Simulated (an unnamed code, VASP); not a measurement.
# Cross-check of SiO2 (Stishovite) between VASP and the unnamed code

Aim: how closely do two programs agree when they are given the same cell, functional and k mesh? The cell is taken from a series of runs on this material, whose earlier steps may have relaxed, scaled, displaced or heated it; both programs get it as it stands.

Calculated with the unnamed code; plane waves, with VASP 6.6.1 beside it; PBE with D3(BJ).

## 1. The structure

Symmetry: P4_2/mnm, No. 136, tetragonal system. The conventional cell has a = 4.204 Å, b = 4.204 Å, c = 2.682 Å, α = 90.00°, β = 90.00°, γ = 90.00°. Nearest to Si lie 6 O at 1.77 to 1.82 Å. Nearest to O lie 3 Si at 1.77 to 1.82 Å. Farther neighbours and most contacts between anions are not listed.

As a file:

```cif
data_structure
_symmetry_space_group_name_H-M 'P4_2/mnm'
_symmetry_Int_Tables_number 136
_cell_length_a 4.2041
_cell_length_b 4.2041
_cell_length_c 2.6819
_cell_angle_alpha 90.000
_cell_angle_beta 90.000
_cell_angle_gamma 90.000
_cell_volume 47.40
loop_
_atom_site_label
_atom_site_type_symbol
_atom_site_symmetry_multiplicity
_atom_site_Wyckoff_symbol
_atom_site_fract_x
_atom_site_fract_y
_atom_site_fract_z
_atom_site_occupancy
Si1 Si 2 a 0.00000 0.00000 0.00000 1
O1 O 4 f 0.30614 0.30614 0.00000 1
```

## 2. The unnamed code: zone-centre phonons, PBE with D3(BJ)

The unnamed code runs on its PAW soft_1 files.

Second derivatives magnify differences that forces hide, and they need a tight electronic threshold.

The input, input.yaml:

```yaml
crystal:
  lattice:
    - [4.204057002, 0.0, 0.0]
    - [0.0, 4.204057002, 0.0]
    - [0.0, 0.0, 2.6818878435]
  atoms:
    - { symbol: Si, position: [0.0, 0.0, 0.0] }
    - { symbol: Si, position: [0.5, 0.5, 0.5] }
    - { symbol: O, position: [0.3061414247, 0.3061414247, 0.0] }
    - { symbol: O, position: [0.1938585753, 0.8061414247, 0.5] }
    - { symbol: O, position: [0.6938585753, 0.6938585753, 0.0] }
    - { symbol: O, position: [0.8061414247, 0.1938585753, 0.5] }
kpoints:
  mp_grid: { grid: [6, 6, 8] }
hamiltonian:
  xc: pbe
  dispersion: d3bj
  pseudopotentials: { kind: paw, paw: { folder: soft_1 } }
scf:
  occupations: { method: fixed }
output:
  eigenvalues: true
phonons:
  method: dfpt
  qmesh: [2, 2, 4]
  temperatures: { t_max: 1000, t_step: 50 }
  qpath:
    path:
      - [[0.0, 0.0, 0.0], [0.0, 0.5, 0.0], [0.5, 0.5, 0.0], [0.0, 0.0, 0.0], [0.0, 0.0, 0.5], [0.0, 0.5, 0.5], [0.5, 0.5, 0.5], [0.0, 0.0, 0.5]]
      - [[0.0, 0.5, 0.0], [0.0, 0.5, 0.5]]
      - [[0.5, 0.5, 0.0], [0.5, 0.5, 0.5]]
    npoints: 10
```

The run is started by

```sh
$ dft run input.yaml --threads 8 --pin off --max-ram 15360MiB --backend cpu --events-out ev --progress --plain --runs-dir out
```

Numbers of over 12 decimals in the logs are rounded to 6 here.

Log:

```text
Warning: phonons: the dynamical matrix that this run interpolates holds no multipole term above the dipole-dipole one, and a site of this crystal is no centre of inversion, so its interpolated transverse optical and acoustic branches and sound speeds can stay off near Gamma, and the density of states and the thermodynamics with them. What a run solves at a wave vector of phonons.qpoints, Gamma apart, where the deck admits one, is free of this, and under fd what a larger phonons.supercell samples
Engine: dft, aarch64-unknown-linux-gnu
Pseudopotentials: kind: paw
Pseudopotential: Si, paw, valence charge 4, recommended cutoff 420 eV (normal), soft_1/Si.paw
Pseudopotential: O, paw, valence charge 6, recommended cutoff 420 eV (normal), soft_1/O.paw
Functional definition: PBE
  parameter kappa = 0.804
  parameter beta = 0.066725
  exchange = pbe_x(kappa = kappa, mu = beta*pi^2/3)
  correlation = pbe_c(beta = beta)
Crystal: 6 atoms, lattice volume = 47.400 Å³
Basis set: ecut = 420 eV, 933 PW (Γ), exchange–correlation on 60×60×36 points (8 copies of the dense FFT grid, shifted against one another)
Bands: 22, of which v1, the nominal top of the filled ones, is band 16 counted from 1 (15 counted from 0)
Symmetry: 16 space group operations
k-points: 50 of 288
Non-local potential: Si, projectors of the file, l = 0: 2, l = 1: 2, l = 2: 1
Non-local potential: O, projectors of the file, l = 0: 2, l = 1: 2, l = 2: 1
PAW form: soft (Blöchl's): semilocal exchange-correlation on the pseudo side does not see the compensation charge
PAW one-centre angular grid: Si, 110 points (default); XC on 64 Gauss nodes
PAW one-centre angular grid: O, 110 points (default); XC on 64 Gauss nodes
Initial density: superposition of atomic densities (chi_scale 0.1, normalization cell, long waves kept (reshape's long-wave potential 0.00 eV rms))
Initial wavefunctions: pseudopotential atomic-orbital guess
Functional: x = pbe(κ = 0.804, μ = 0.219515), c = pbe(β = 0.066725)
SCF iter   1: F=—  HF=-3550.624774 eV  |F-HF|=—  |Δ(HF+E_count)|=         —  Δρ=1.46e-1  dr2=8.20e0  ethr=3.10e-3  ⟨swp⟩=4.3  Hψ=4936  notcnv=0  defer=196
preconditioner: auto → none  [insulator: Δε(μ)=6.449 eV  Ē_g=19.419 eV  n_scr=10 (ndim 8)  ℏωp=30.5 eV  f_vac=0.000  ε∞_Penn≈3.5]
SCF iter   2: F=—  HF=-3548.569112 eV  |F-HF|=—  |Δ(HF+E_count)|=    2.06e0  Δρ=6.59e-2  dr2=7.64e-1  ethr=3.10e-3  ⟨swp⟩=3.3  Hψ=2742  notcnv=0  defer=180
SCF iter   3: F=—  HF=-3548.415770 eV  |F-HF|=—  |Δ(HF+E_count)|=   1.53e-1  Δρ=2.36e-2  dr2=9.45e-2  ethr=2.39e-3  ⟨swp⟩=2.4  Hψ=2043  notcnv=0  defer=199
SCF iter   4: F=—  HF=-3548.447139 eV  |F-HF|=—  |Δ(HF+E_count)|=   3.14e-2  Δρ=1.68e-3  dr2=5.57e-4  ethr=2.95e-4  ⟨swp⟩=2.1  Hψ=1208  notcnv=0  defer=200
SCF iter   5: F=—  HF=-3548.447634 eV  |F-HF|=—  |Δ(HF+E_count)|=   4.96e-4  Δρ=2.27e-4  dr2=7.06e-6  ethr=1.74e-6  ⟨swp⟩=2.2  Hψ=1868  notcnv=0  defer=200
SCF iter   6: F=—  HF=-3548.447647 eV  |F-HF|=—  |Δ(HF+E_count)|=   1.31e-5  Δρ=2.36e-5  dr2=2.31e-7  ethr=2.21e-8  ⟨swp⟩=2.0  Hψ=1806  notcnv=0  defer=95
SCF iter   7: F=—  HF=-3548.447647 eV  |F-HF|=—  |Δ(HF+E_count)|=   1.34e-7  Δρ=3.75e-6  dr2=2.93e-9  ethr=7.22e-10  ⟨swp⟩=2.0  Hψ=1649  notcnv=0  defer=87
SCF iter   8: F=—  HF=-3548.447647 eV  |F-HF|=—  |Δ(HF+E_count)|=   3.75e-9  Δρ=4.84e-7  dr2=6.95e-11  ethr=9.15e-12  ⟨swp⟩=2.0  Hψ=1811  notcnv=0  defer=87
SCF iter   9: F=-3548.447647 eV  HF=-3548.447647 eV  |F-HF|=1.36e-12  |Δ(HF+E_count)|=  8.64e-11  Δρ=7.58e-8  dr2=9.81e-13  ethr=1.00e-12  ⟨swp⟩=12.9  Hψ=7243  notcnv=0
SCF 1 converged in 9 iterations: F = -3548.447647 eV  dr2 = 9.81e-13
  greatest PAW one-centre occupation: 0.859 electrons in one spin orbital (limit 2), on the O atom at site 5 (counted from 0), in its partial waves of l = 0
k-points: 104 of 288 (irreducible under 2 space group operations, time reversal used)
Initial density: read from a saved state, or passed on in memory by an earlier SCF of this step, an earlier step, the calling program or the single point that the run made first
iter 1 solved again at ethr=1.19e-7 eV; its pass at ethr=3.10e-3 eV (dr2=3.80e-5 eV) is discarded
SCF iter   1: F=—  HF=-3548.447647 eV  |F-HF|=—  |Δ(HF+E_count)|=         —  Δρ=3.71e-7  dr2=6.22e-11  ethr=1.19e-7  ⟨swp⟩=3.0  Hψ=16827  notcnv=0  defer=416
eigensolver tolerance schedule: the retry pair's looser diagonalisation over-reported the residual by 611803.35 of it (diagonalisation noise at an unbounded share of the residual, at the tolerance the schedule requests for it); recorded, not acted on — ethr = c·dr2/N_el stays at c = 1.0e-1
preconditioner: auto → none  [insulator: Δε(μ)=5.315 eV  Ē_g=18.568 eV  n_scr=10 (ndim 8)  ℏωp=30.5 eV  f_vac=0.000  ε∞_Penn≈3.7]
SCF iter   2: F=—  HF=-3548.447647 eV  |F-HF|=—  |Δ(HF+E_count)|=   6.75e-9  Δρ=2.27e-7  dr2=3.01e-11  ethr=1.00e-12  ⟨swp⟩=11.1  Hψ=12926  notcnv=0
[...]
E_paw        = -1678.150197  (= ΣΔE_a)
  E_vpaw       = -182.021139  (= ΣTr[D̂ρ^β])
  E_aug_tail   = 0.003188  (compensation charges beyond the density's cutoff)
  E_ewald      = -1728.968238
  E_disp       = -1.416581  (pairwise vdW)
  E_smearing   = -0.000000  (= −TS)
  E_closure    = -0.000000  (closes the sum)
  Σ components = -3548.447647   (vs F -3548.447647, Δ=0.00e0)
--- Band table (eV; the first three rows and the last of 50) ---
[...]
ASR residual per site (eV/Å²): 1.86e-5 1.86e-5 4.23e-5 4.23e-5 4.23e-5 4.23e-5
  Γ frequencies (cm⁻¹): 0.00 0.00 0.00 216.63 374.38 444.48 444.48 558.50 558.50 569.35 569.35 582.20 639.40 734.64 738.48 808.34 808.34 926.93
  Unit cell's response to a homogeneous field, on a k mesh of 6×6×8: 2 representative field directions (Σ response iterations 15)
  ε∞ (high-frequency dielectric tensor):
        3.399321     0.000000     0.000000
        0.000000     3.399321     0.000000
        0.000000     0.000000     3.579550
  ε⁰ (static dielectric tensor): not given — the deck does not say what the cell's rigid motions are, and on a molecule in a box or a wire the rigid rotations would enter the sum over the modes at Γ. For a crystal or a slab, whose only rigid motions are the translations, set phonons.rigid_motions: translations.
  Born effective charges Z* (e; rows j = field, columns β = displacement):
    site 0:
         3.83671    0.39408    0.00000
         0.39408    3.83671    0.00000
         0.00000    0.00000    4.09546
    site 1:
         3.83671   -0.39408    0.00000
        -0.39408    3.83671    0.00000
         0.00000    0.00000    4.09546
    site 2:
        -1.91836   -0.59920    0.00000
        -0.59920   -1.91836    0.00000
         0.00000    0.00000   -2.04773
    site 3:
        -1.91836    0.59920    0.00000
         0.59920   -1.91836    0.00000
         0.00000    0.00000   -2.04773
    site 4:
        -1.91836   -0.59920    0.00000
        -0.59920   -1.91836    0.00000
         0.00000    0.00000   -2.04773
    site 5:
        -1.91836    0.59920    0.00000
         0.59920   -1.91836    0.00000
         0.00000    0.00000   -2.04773
  Z* charge neutrality: 2.056e-5 e pre-enforcement
  k-mesh period / interband length: 21.5 Å / 1.19 Å = 17.98 at k = (0.0000, 0.0000, 0.0000), direct gap 5.315 eV — 14 or more, which is no proof of convergence
  optical modes at Γ without the LO–TO term, one row a degenerate level:
      ω (cm⁻¹)  modes    IR ((D/Å)²/amu)
        216.63      1             0.0000
        374.38      1             0.0000
        444.48      2            64.8271
[...]
optical modes at Γ + LO–TO along q̂ = [1.0000, 0.0000, 0.0000]:
      ω (cm⁻¹)  modes    IR ((D/Å)²/amu)
[...]
optical modes at Γ + LO–TO along q̂ = [0.0000, 1.0000, 0.0000]:
      ω (cm⁻¹)  modes    IR ((D/Å)²/amu)
[...]
optical modes at Γ + LO–TO along q̂ = [0.0000, 0.0000, 1.0000]:
      ω (cm⁻¹)  modes    IR ((D/Å)²/amu)
[...]
558.50      2             6.5568
        569.35      2             0.0000
        582.20      1             0.0000
        734.64      1             0.0000
        738.48      1             0.0000
        808.34      2            24.0912
        926.93      1             0.0000
       1029.21      1            51.7431
--- Phonons (arbitrary-q DFPT): 9 irreducible q on the 2×2×4 mesh ---
  q = [0.0000, 0.0000, 0.0000] (star 1, of the zone-centre solve; hermiticity 6.97e-8, symmetrization 1.40e-14): -0.00 -0.00 0.00 216.63 374.38 444.48 444.48 558.50 558.50 569.35 569.35 582.20 639.40 734.64 738.48 808.34 808.34 926.93
  q = [0.0000, 0.0000, 0.2500] (star 2, 4 solved perturbations in 528 linear systems a pass and spin channel, the states on 160 of 288 k-point pairs; hermiticity 3.66e-8, symmetrization 1.17e-14): 223.90 223.90 306.48 378.49 431.38 431.38 506.65 506.65 549.00 561.88 651.71 651.71 716.28 716.28 744.14 761.94 903.30 989.51
  q = [0.0000, 0.0000, -0.5000] (star 1, 4 solved perturbations in 330 linear systems a pass and spin channel, the states on 100 of 288 k-point pairs; hermiticity 2.12e-8, symmetrization 1.28e-10): 385.94 385.94 389.16 389.16 439.05 439.05 450.22 450.22 620.07 620.07 630.10 630.10 714.82 714.82 811.22 811.22 867.92 867.92
  q = [0.0000, -0.5000, 0.0000] (star 2, 6 solved perturbations on 100 of 288 k-point pairs; hermiticity 5.17e-8, symmetrization 6.29e-15): 264.91 264.91 270.59 270.59 381.59 381.59 488.96 488.96 567.14 567.14 577.58 577.58 691.13 691.13 790.70 790.70 972.42 972.42
  q = [0.0000, -0.5000, 0.2500] (star 4, 6 solved perturbations on 160 of 288 k-point pairs; hermiticity 5.25e-8, symmetrization 1.26e-14): 303.01 303.01 333.83 333.83 432.08 432.08 503.02 503.02 520.28 520.28 627.17 627.17 679.36 679.36 837.50 837.50 905.73 905.73
  q = [0.0000, -0.5000, -0.5000] (star 2, 6 solved perturbations on 100 of 288 k-point pairs; hermiticity 1.84e-8, symmetrization 1.31e-10): 334.97 334.97 361.89 361.89 403.19 403.19 445.90 445.90 562.45 562.45 668.80 668.80 778.57 778.57 804.90 804.90 857.49 857.49
  q = [-0.5000, -0.5000, 0.0000] (star 1, 4 solved perturbations in 330 linear systems a pass and spin channel, the states on 100 of 288 k-point pairs; hermiticity 5.60e-8, symmetrization 3.63e-14): 236.95 236.95 296.17 296.17 430.95 430.95 437.42 437.42 552.33 552.33 579.55 579.55 685.56 685.56 857.79 857.79 890.24 890.24
  q = [-0.5000, -0.5000, 0.2500] (star 2, 4 solved perturbations in 528 linear systems a pass and spin channel, the states on 160 of 288 k-point pairs; hermiticity 3.84e-8, symmetrization 9.40e-15): 285.14 285.14 361.74 361.74 425.79 425.79 497.88 497.88 528.21 528.21 673.32 673.32 691.58 691.58 747.14 747.14 906.58 906.58
  q = [-0.5000, -0.5000, -0.5000] (star 1, 4 solved perturbations in 330 linear systems a pass and spin channel, the states on 100 of 288 k-point pairs; hermiticity 2.53e-8, symmetrization 1.32e-10): 298.67 298.67 420.55 420.55 425.68 425.68 446.35 446.35 611.99 611.99 617.37 617.37 735.68 735.68 748.49 748.49 888.57 888.57
  sum rule: each row above includes the acoustic sum rule's correction from the zone centre's row sums; it moved no ω² by more than (0.85 cm⁻¹)²
  mesh force constants: q→R imaginary residual 4.75e-18; ASR residual 4.233e-5 → 0.000e0 eV/Å²; symmetrization residual 2.132e-14 eV/Å²
  interpolated dispersion: 94 rows × 18 modes
  density of states and harmonic sums: on the 16×16×24 q-mesh, interpolated from the force constants of a 2×2×4 supercell (with the dipole–dipole term)
  largest difference from the sums on the solved wave vectors: F 2.67e-2 eV, S 4.34e-5 and C_V 1.56e-5 eV/K
  zero-point energy: 0.633978 eV/cell   skipped modes (ω ≤ 0): 3   left out of the sums: 2.71e-5 of the cell's modes: C_V's classical limit lies that fraction below 3 k_B per atom; for a crystal, a wire or a layer, F and S can be off by more, and a phonons.interpolated_qmesh denser along its periods is the remedy for the sampling
```

It took 58 s on 8 threads of Arm Neoverse V2, shared host; peak memory 0.76 GiB.

(Continued in part 2 of 2.)

[Lines on the potential files, build, host, timing and source positions are cut from VASP's logs without a mark.]

[Logs are printed without paths, hosts, clocks, repeated set-up lines and the standing remarks that a program may print on its own settings, such as how far it seeks lower states.]

[Hosts, paths, dates, database ids (printed as entryN), source tags and the programs' standing remarks are cut or masked in the printed files.]

[VASP runs that did not converge can be left out without a line of their own.]
